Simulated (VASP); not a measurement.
# LuPd (Pm-3m) in VASP: notebook

The runs below take LuPd through electric field gradients, with PBEsol.

All numbers are computed with VASP 6.6.1; they aren't measurements. Logs are shortened: lines on timing, memory, paths and dates and some standing lists are left out, and cuts for length are marked.

### 1 The cell of the first run

Symmetry: Pm-3m, No. 221, cubic system. The conventional cell has a = 3.392 Å, b = 3.392 Å, c = 3.392 Å, α = 90.00°, β = 90.00°, γ = 90.00°. Within 3.9 Å of Lu (site symmetry m-3m) lie 8 Pd at 2.94 Å and 6 Lu at 3.39 Å. Within 3.9 Å of Pd (site symmetry m-3m) lie 8 Lu at 2.94 Å and 6 Pd at 3.39 Å.

### 2 Electric field gradients, PBEsol (19.51 Å³/atom)

Contents of INCAR:

```
SYSTEM = LuPd
PREC = Accurate
ENCUT = 520
EDIFF = 1E-8
ISMEAR = -1
SIGMA = 0.05
LREAL = .FALSE.
LASPH = .TRUE.
NELM = 60
ALGO = Normal
ISIF = 2
LWAVE = .FALSE.
LCHARG = .FALSE.
GGA = PS
LEFG = .TRUE.
NBANDS = 24
```

Contents of KPOINTS:

```
Automatic mesh
0
G
  10 10 10
  0 0 0
```

Contents of POSCAR:

```
LuPd
1.0
    3.3920798463      0.0000000000      0.0000000000
    0.0000000000      3.3920798463      0.0000000000
    0.0000000000      0.0000000000      3.3920798463
Lu Pd
1 1
Direct
    0.0000000000      0.0000000000      0.0000000000
    0.5000000000      0.5000000000      0.5000000000
```

Potentials or basis: VASP PAW PBE potentials, release 64 (Lu, Pd).

Started as:

```console
> cat potpaw_PBE.64/Lu/POTCAR potpaw_PBE.64/Pd/POTCAR > POTCAR
> mpirun -np 1 vasp_std > vasp.out
```

OUTCAR:

```text
SYSTEM = LuPd
   PREC = Accurate
   ENCUT = 520
   EDIFF = 1E-8
   ISMEAR = -1
   LREAL = .FALSE.
   LASPH = .TRUE.
   NELM = 60
   ISIF = 2
   GGA = PS

 ion  position               nearest neighbor table
   1  0.000  0.000  0.000-   2 2.94   2 2.94   2 2.94   2 2.94   2 2.94   2 2.94   2 2.94   2 2.94

   2  0.500  0.500  0.500-   1 2.94   1 2.94   1 2.94   1 2.94   1 2.94   1 2.94   1 2.94   1 2.94

  LATTYP: Found a simple cubic cell.
 ALAT       =     3.3920798463

  Lattice vectors:

 A1 = (   3.3920798463,   0.0000000000,   0.0000000000)
 A2 = (   0.0000000000,   3.3920798463,   0.0000000000)
 A3 = (   0.0000000000,   0.0000000000,   3.3920798463)

Analysis of symmetry for initial positions (statically):
=====================================================================
 Subroutine PRICEL returns:
 Original cell was already a primitive cell.

 Routine SETGRP: Setting up the symmetry group for a
 simple cubic supercell.

 Subroutine GETGRP returns: Found 48 space group operations
 (whereof 48 operations were pure point group operations)
 out of a pool of 48 trial point group operations.

The static configuration has the point symmetry O_h .

Analysis of symmetry for dynamics (positions and initial velocities):
=====================================================================
 Subroutine PRICEL returns:
 Original cell was already a primitive cell.

 Routine SETGRP: Setting up the symmetry group for a
 simple cubic supercell.

 Subroutine GETGRP returns: Found 48 space group operations
 (whereof 48 operations were pure point group operations)
 out of a pool of 48 trial point group operations.

The dynamic configuration has the point symmetry O_h .

 Subroutine INISYM returns: Found 48 space group operations
 (whereof 48 operations are pure point group operations),
 and found     1 'primitive' translations

----------------------------------------------------------------------------------------

                                     Primitive cell

  volume of cell :      39.0300

  direct lattice vectors                    reciprocal lattice vectors
     3.392079846  0.000000000  0.000000000     0.294804381  0.000000000  0.000000000
     0.000000000  3.392079846  0.000000000     0.000000000  0.294804381  0.000000000
[... 124 lines left out ...]

 Free energy of the ion-electron system (eV)
  ---------------------------------------------------
  ext. energy  EPLUGINS =         0.00000000
  ---------------------------------------------------
  free energy    TOTEN  =       -12.70192501 eV

  energy without entropy =      -12.68713295  energy(sigma->0) =      -12.69452898

 E-fermi :   5.8787     XC(G=0): -12.3414

 val. band max:        5.8659324886   @ k =   0.4000   0.3000   0.0000
 cond. band min:       5.9150611887   @ k =   0.4000   0.3000   0.1000
 fundamental gap:      0.0491287001
 Fermi energy:         5.8786703086

 k-point     1 :       0.0000    0.0000    0.0000
  band No.  band energies     occupation
      1     -50.3357      2.00000
      2     -20.8838      2.00000
      3     -20.8838      2.00000
      4     -20.8838      2.00000
      5      -1.3672      2.00000
      6       0.9602      2.00000
[... 637 lines left out ...]
     23      12.5200      0.00000
     24      16.3239      0.00000

 [... further k-points ...]

------------------------ aborting loop because EDIFF is reached ----------------------------------------

  FORCE on cell =-STRESS in cart. coord.  units (eV):
  Direction    XX          YY          ZZ          XY          YZ          ZX
  --------------------------------------------------------------------------------------
  -------------------------------------------------------------------------------------
  Total        0.0468452      0.0468452      0.0468452     -0.0000000     -0.0000000     -0.0000000
  in kB        1.9229925      1.9229925      1.9229925     -0.0000000     -0.0000000     -0.0000000
  external PRESSURE =       1.9229925 kB  Pullay stress =       0.0000000 kB

 VOLUME and BASIS-vectors are now :
 -----------------------------------------------------------------------------
  energy-cutoff  :      520.00
  volume of cell :       39.03
      direct lattice vectors                 reciprocal lattice vectors
     3.392079846  0.000000000  0.000000000     0.294804381  0.000000000  0.000000000
     0.000000000  3.392079846  0.000000000     0.000000000  0.294804381  0.000000000
     0.000000000  0.000000000  3.392079846     0.000000000  0.000000000  0.294804381

 POSITION                                       TOTAL-FORCE (eV/Angst)
 -----------------------------------------------------------------------------------
      0.00000      0.00000      0.00000         0.000000      0.000000      0.000000
      1.69604      1.69604      1.69604         0.000000      0.000000      0.000000
 -----------------------------------------------------------------------------------
    total drift:                               -0.000000      0.000000      0.000000

  FREE ENERGIE OF THE ION-ELECTRON SYSTEM (eV)
  ---------------------------------------------------
  free  energy   TOTEN  =       -12.7019250130 eV

  energy  without entropy=      -12.6871329489  energy(sigma->0) =      -12.69452898

 Electric field gradients (V/A^2)
---------------------------------------------------------------------
 ion       V_xx      V_yy      V_zz      V_xy      V_xz      V_yz
---------------------------------------------------------------------
   1      -0.000    -0.000    -0.000     0.000    -0.000    -0.000
   2      -0.000    -0.000    -0.000     0.000     0.000     0.000
---------------------------------------------------------------------

 Electric field gradients after diagonalization (V/A^2)
 (convention: |V_zz| > |V_xx| > |V_yy|)
----------------------------------------------------------------------
 ion       V_xx      V_yy      V_zz     asymmetry (V_yy - V_xx)/ V_zz
----------------------------------------------------------------------
   1      -0.000    -0.000    -0.000      -0.471
   2      -0.000    -0.000    -0.000      -0.659
----------------------------------------------------------------------

           NMR quadrupolar parameters

 Cq : quadrupolar parameter    Cq=e*Q*V_zz/h
 eta: asymmetry parameters     (V_yy - V_xx)/ V_zz
 Q  : nuclear electric quadrupole moment in mb (millibarn)
----------------------------------------------------------------------
 ion       Cq(MHz)       eta       Q (mb)
----------------------------------------------------------------------
   1      -0.000      -0.471       1.000
   2      -0.000      -0.659       1.000
----------------------------------------------------------------------
```

OSZICAR:

```text
N       E                     dE             d eps       ncg     rms          rms(c)
DAV:   1     0.165394764239E+03    0.16539E+03   -0.14627E+04  3664   0.482E+03
DAV:   2    -0.139682740150E+01   -0.16679E+03   -0.15855E+03  3168   0.522E+02
DAV:   3    -0.128659968196E+02   -0.11469E+02   -0.11307E+02  3184   0.883E+01
DAV:   4    -0.132536635598E+02   -0.38767E+00   -0.38691E+00  3760   0.153E+01
DAV:   5    -0.132630485330E+02   -0.93850E-02   -0.93841E-02  3384   0.220E+00    0.703E+00
DAV:   6    -0.128982715570E+02    0.36478E+00   -0.25151E+00  3256   0.147E+01    0.294E+00
DAV:   7    -0.127363745477E+02    0.16190E+00   -0.38076E-01  4576   0.305E+01    0.173E+00
DAV:   8    -0.127054497054E+02    0.30925E-01   -0.80816E-02  3672   0.226E+00    0.532E-01
DAV:   9    -0.127017218811E+02    0.37278E-02   -0.14422E-02  4360   0.180E+00    0.159E-01
DAV:  10    -0.127020913716E+02   -0.36949E-03   -0.18865E-03  3944   0.572E-01    0.102E-01
DAV:  11    -0.127019248952E+02    0.16648E-03   -0.67497E-04  4040   0.364E-01    0.125E-02
DAV:  12    -0.127019250024E+02   -0.10721E-06   -0.29181E-05  3808   0.566E-02    0.497E-03
DAV:  13    -0.127019249645E+02    0.37850E-07   -0.92992E-07  3960   0.842E-03    0.862E-04
DAV:  14    -0.127019250268E+02   -0.62260E-07   -0.10601E-07  3496   0.201E-03    0.522E-04
DAV:  15    -0.127019250069E+02    0.19842E-07   -0.15861E-08  2592   0.374E-03    0.153E-04
DAV:  16    -0.127019250130E+02   -0.60681E-08   -0.34215E-09  1760   0.150E-03
   1 F= -.12701925E+02 E0= -.12694529E+02  d E =-.147921E-01
```

stdout:

```text
POSCAR found type information on POSCAR LuPd
 POSCAR found :  2 types and       2 ions
 scaLAPACK will be used
 -----------------------------------------------------------------------------
|                                                                             |
|                                                                             |
|     You enforced a specific xc type in the INCAR file but a different       |
|     I HOPE YOU KNOW WHAT YOU ARE DOING!                                     |
|                                                                             |
 -----------------------------------------------------------------------------

 LDA part: xc-table for (Slater+PW92), standard interpolation
 POSCAR, INCAR and KPOINTS ok, starting setup
 FFT: planning ... GRIDC
 FFT: planning ... GRID_SOFT
 FFT: planning ... GRID
 WAVECAR not read
 entering main loop
ion   1

ion   2
```

Run time: 32 s. Hardware: 1 thread of Intel Xeon 6975P-C (Granite Rapids), shared host; peak memory 0.2 GiB.

Results:

```yaml
Free_energy: -12.7019 eV
Pressure: 0.2 GPa
Band_gap_on_the_k_mesh: zero (an odd number of electrons rules out a gap without spin polarisation)
Largest_electric_field_gradient_by_atom: under 0.05 V/Å² on every atom
```

Caveat: the PAW data sets were made with another functional, which shifts forces and pressure a little; spin-orbit coupling is left out, which moves the levels of the heavy elements.

### 3 Electric field gradients, PBEsol (19.71 Å³/atom)

This run uses another cell than the first one, of 19.71 Å³/atom.

Contents of INCAR:

```
PREC = Accurate ; ENCUT = 520
EDIFF = 1E-8 ; ISMEAR = -1
SIGMA = 0.05 ; LREAL = F
LASPH = T ; NELM = 100
ALGO = Normal ; ISIF = 2
LWAVE = F ; LCHARG = F
GGA = PS ; LEFG = T
NBANDS = 24
```

Contents of KPOINTS:

```
Automatic mesh
0
Gamma
  10 10 10
```

Contents of POSCAR:

```
LuPd
1.0
    3.4035785100      0.0000000000      0.0000000000
    0.0000000000      3.4035785100      0.0000000000
    0.0000000000      0.0000000000      3.4035785100
Lu Pd
1 1
Direct
    0.0000000000      0.0000000000      0.0000000000
    0.5000000000      0.5000000000      0.5000000000
```

Potentials or basis: VASP PAW PBE potentials, release 64 (Lu, Pd).

Started as:

```console
> cat potpaw_PBE.64/Lu/POTCAR potpaw_PBE.64/Pd/POTCAR > POTCAR
> mpirun -np 1 vasp_std > vasp.out
```

OUTCAR:

```text
PREC = Accurate
   ENCUT = 520
   EDIFF = 1E-8
   ISMEAR = -1
   LREAL = F
   LASPH = T
   NELM = 100
   ISIF = 2
   GGA = PS

 ion  position               nearest neighbor table
   1  0.000  0.000  0.000-   2 2.95   2 2.95   2 2.95   2 2.95   2 2.95   2 2.95   2 2.95   2 2.95

   2  0.500  0.500  0.500-   1 2.95   1 2.95   1 2.95   1 2.95   1 2.95   1 2.95   1 2.95   1 2.95

  LATTYP: Found a simple cubic cell.
 ALAT       =     3.4035785100

  Lattice vectors:

 A1 = (   3.4035785100,   0.0000000000,   0.0000000000)
 A2 = (   0.0000000000,   3.4035785100,   0.0000000000)
 A3 = (   0.0000000000,   0.0000000000,   3.4035785100)

Analysis of symmetry for initial positions (statically):
=====================================================================
 Subroutine PRICEL returns:
 Original cell was already a primitive cell.

 Routine SETGRP: Setting up the symmetry group for a
 simple cubic supercell.

 Subroutine GETGRP returns: Found 48 space group operations
 (whereof 48 operations were pure point group operations)
 out of a pool of 48 trial point group operations.

The static configuration has the point symmetry O_h .

Analysis of symmetry for dynamics (positions and initial velocities):
=====================================================================
 Subroutine PRICEL returns:
 Original cell was already a primitive cell.

 Routine SETGRP: Setting up the symmetry group for a
 simple cubic supercell.

 Subroutine GETGRP returns: Found 48 space group operations
 (whereof 48 operations were pure point group operations)
 out of a pool of 48 trial point group operations.

The dynamic configuration has the point symmetry O_h .

 Subroutine INISYM returns: Found 48 space group operations
[... 154 lines left out ...]
      1     -50.4495      2.00000
      2     -20.9980      2.00000
      3     -20.9980      2.00000
      4     -20.9980      2.00000
      5      -1.4121      2.00000
      6       0.8509      2.00000
[... 637 lines left out ...]
     23      12.3651      0.00000
     24      16.1330      0.00000

 [... further k-points ...]

------------------------ aborting loop because EDIFF is reached ----------------------------------------

  FORCE on cell =-STRESS in cart. coord.  units (eV):
  Direction    XX          YY          ZZ          XY          YZ          ZX
  --------------------------------------------------------------------------------------
  -------------------------------------------------------------------------------------
  Total       -0.2255522     -0.2255522     -0.2255522      0.0000000     -0.0000000      0.0000000
  in kB       -9.1653781     -9.1653781     -9.1653781      0.0000000     -0.0000000      0.0000000
  external PRESSURE =      -9.1653781 kB  Pullay stress =       0.0000000 kB

 VOLUME and BASIS-vectors are now :
 -----------------------------------------------------------------------------
  energy-cutoff  :      520.00
  volume of cell :       39.43
      direct lattice vectors                 reciprocal lattice vectors
     3.403578510  0.000000000  0.000000000     0.293808413  0.000000000  0.000000000
     0.000000000  3.403578510  0.000000000     0.000000000  0.293808413  0.000000000
     0.000000000  0.000000000  3.403578510     0.000000000  0.000000000  0.293808413

 POSITION                                       TOTAL-FORCE (eV/Angst)
 -----------------------------------------------------------------------------------
      0.00000      0.00000      0.00000         0.000000      0.000000      0.000000
      1.70179      1.70179      1.70179         0.000000      0.000000      0.000000
 -----------------------------------------------------------------------------------
    total drift:                               -0.000000      0.000000      0.000000

  FREE ENERGIE OF THE ION-ELECTRON SYSTEM (eV)
  ---------------------------------------------------
  free  energy   TOTEN  =       -12.7012539903 eV

  energy  without entropy=      -12.6862676454  energy(sigma->0) =      -12.69376082

 Electric field gradients (V/A^2)
---------------------------------------------------------------------
 ion       V_xx      V_yy      V_zz      V_xy      V_xz      V_yz
---------------------------------------------------------------------
   1      -0.000    -0.000     0.000     0.000     0.000     0.000
   2       0.000     0.000    -0.000    -0.000    -0.000    -0.000
---------------------------------------------------------------------

 Electric field gradients after diagonalization (V/A^2)
 (convention: |V_zz| > |V_xx| > |V_yy|)
----------------------------------------------------------------------
 ion       V_xx      V_yy      V_zz     asymmetry (V_yy - V_xx)/ V_zz
----------------------------------------------------------------------
   1      -0.000    -0.000     0.000       0.114
   2       0.000     0.000    -0.000       0.334
----------------------------------------------------------------------

           NMR quadrupolar parameters

 Cq : quadrupolar parameter    Cq=e*Q*V_zz/h
 eta: asymmetry parameters     (V_yy - V_xx)/ V_zz
 Q  : nuclear electric quadrupole moment in mb (millibarn)
----------------------------------------------------------------------
 ion       Cq(MHz)       eta       Q (mb)
----------------------------------------------------------------------
   1       0.000       0.114       1.000
   2      -0.000       0.334       1.000
----------------------------------------------------------------------
```

OSZICAR:

```text
N       E                     dE             d eps       ncg     rms          rms(c)
DAV:   1     0.174945830322E+03    0.17495E+03   -0.14666E+04  3656   0.486E+03
DAV:   2    -0.573584402418E+00   -0.17552E+03   -0.16705E+03  3120   0.536E+02
DAV:   3    -0.128121407174E+02   -0.12239E+02   -0.12049E+02  3288   0.907E+01
DAV:   4    -0.132388998814E+02   -0.42676E+00   -0.42603E+00  3536   0.161E+01
DAV:   5    -0.132519128954E+02   -0.13013E-01   -0.13012E-01  3576   0.255E+00    0.693E+00
DAV:   6    -0.128954512926E+02    0.35646E+00   -0.24597E+00  3216   0.144E+01    0.292E+00
DAV:   7    -0.127363993823E+02    0.15905E+00   -0.37699E-01  4616   0.289E+01    0.173E+00
DAV:   8    -0.127045324922E+02    0.31867E-01   -0.78877E-02  3656   0.224E+00    0.507E-01
DAV:   9    -0.127010492283E+02    0.34833E-02   -0.13560E-02  4376   0.170E+00    0.157E-01
DAV:  10    -0.127014077499E+02   -0.35852E-03   -0.17414E-03  3888   0.525E-01    0.980E-02
DAV:  11    -0.127012537609E+02    0.15399E-03   -0.63666E-04  4072   0.324E-01    0.123E-02
DAV:  12    -0.127012539807E+02   -0.21984E-06   -0.24432E-05  3744   0.473E-02    0.497E-03
DAV:  13    -0.127012539542E+02    0.26508E-07   -0.80809E-07  4400   0.929E-03    0.690E-04
DAV:  14    -0.127012540070E+02   -0.52816E-07   -0.82275E-08  3256   0.199E-03    0.474E-04
DAV:  15    -0.127012539897E+02    0.17310E-07   -0.12528E-08  2312   0.318E-03    0.145E-04
DAV:  16    -0.127012539903E+02   -0.58571E-09   -0.32573E-09  1720   0.148E-03
   1 F= -.12701254E+02 E0= -.12693761E+02  d E =-.149863E-01
```

It took 30 s on 1 thread of Intel Xeon 6975P-C (Granite Rapids), shared host; peak memory 0.21 GiB.

What came out:

```
Free energy                             : -12.7013 eV
Pressure                                : -0.9 GPa
Band gap on the k mesh                  : zero (an odd number of electrons rules out a gap without spin polarisation)
Largest electric field gradient by atom : under 0.05 V/Å² on every atom
```

Levels at points of the mesh, in eV from the Fermi level:
| k point | band 13 | band 14 | band 15 | band 16 | band 17 | band 18 | band 19 | band 20 | band 21 | band 22 |
| --- | --- | --- | --- | --- | --- | --- | --- | --- | --- | --- |
| (0.00, 0.00, 0.00) | -4.60 | -4.60 | -2.90 | -2.90 | -2.90 | 1.69 | 1.69 | 5.89 | 5.89 | 5.89 |
| (0.50, 0.00, 0.00) | -3.73 | -3.67 | -3.01 | -3.01 | -2.57 | -0.88 | 0.37 | 2.27 | 2.27 | 5.24 |
| (0.50, 0.50, 0.00) | -4.66 | -3.63 | -3.63 | -2.10 | -0.80 | 0.87 | 0.87 | 2.13 | 5.00 | 5.00 |
| (0.50, 0.50, 0.50) | -3.69 | -3.69 | -2.07 | -2.07 | -1.24 | -1.24 | -1.24 | 4.42 | 7.11 | 7.11 |

Caveat: the PAW data sets were made with another functional, which shifts forces and pressure a little; spin-orbit coupling is left out, which moves the levels of the heavy elements.

The gap in the log of VASP goes by the Fermi energy; the results here count the filled bands.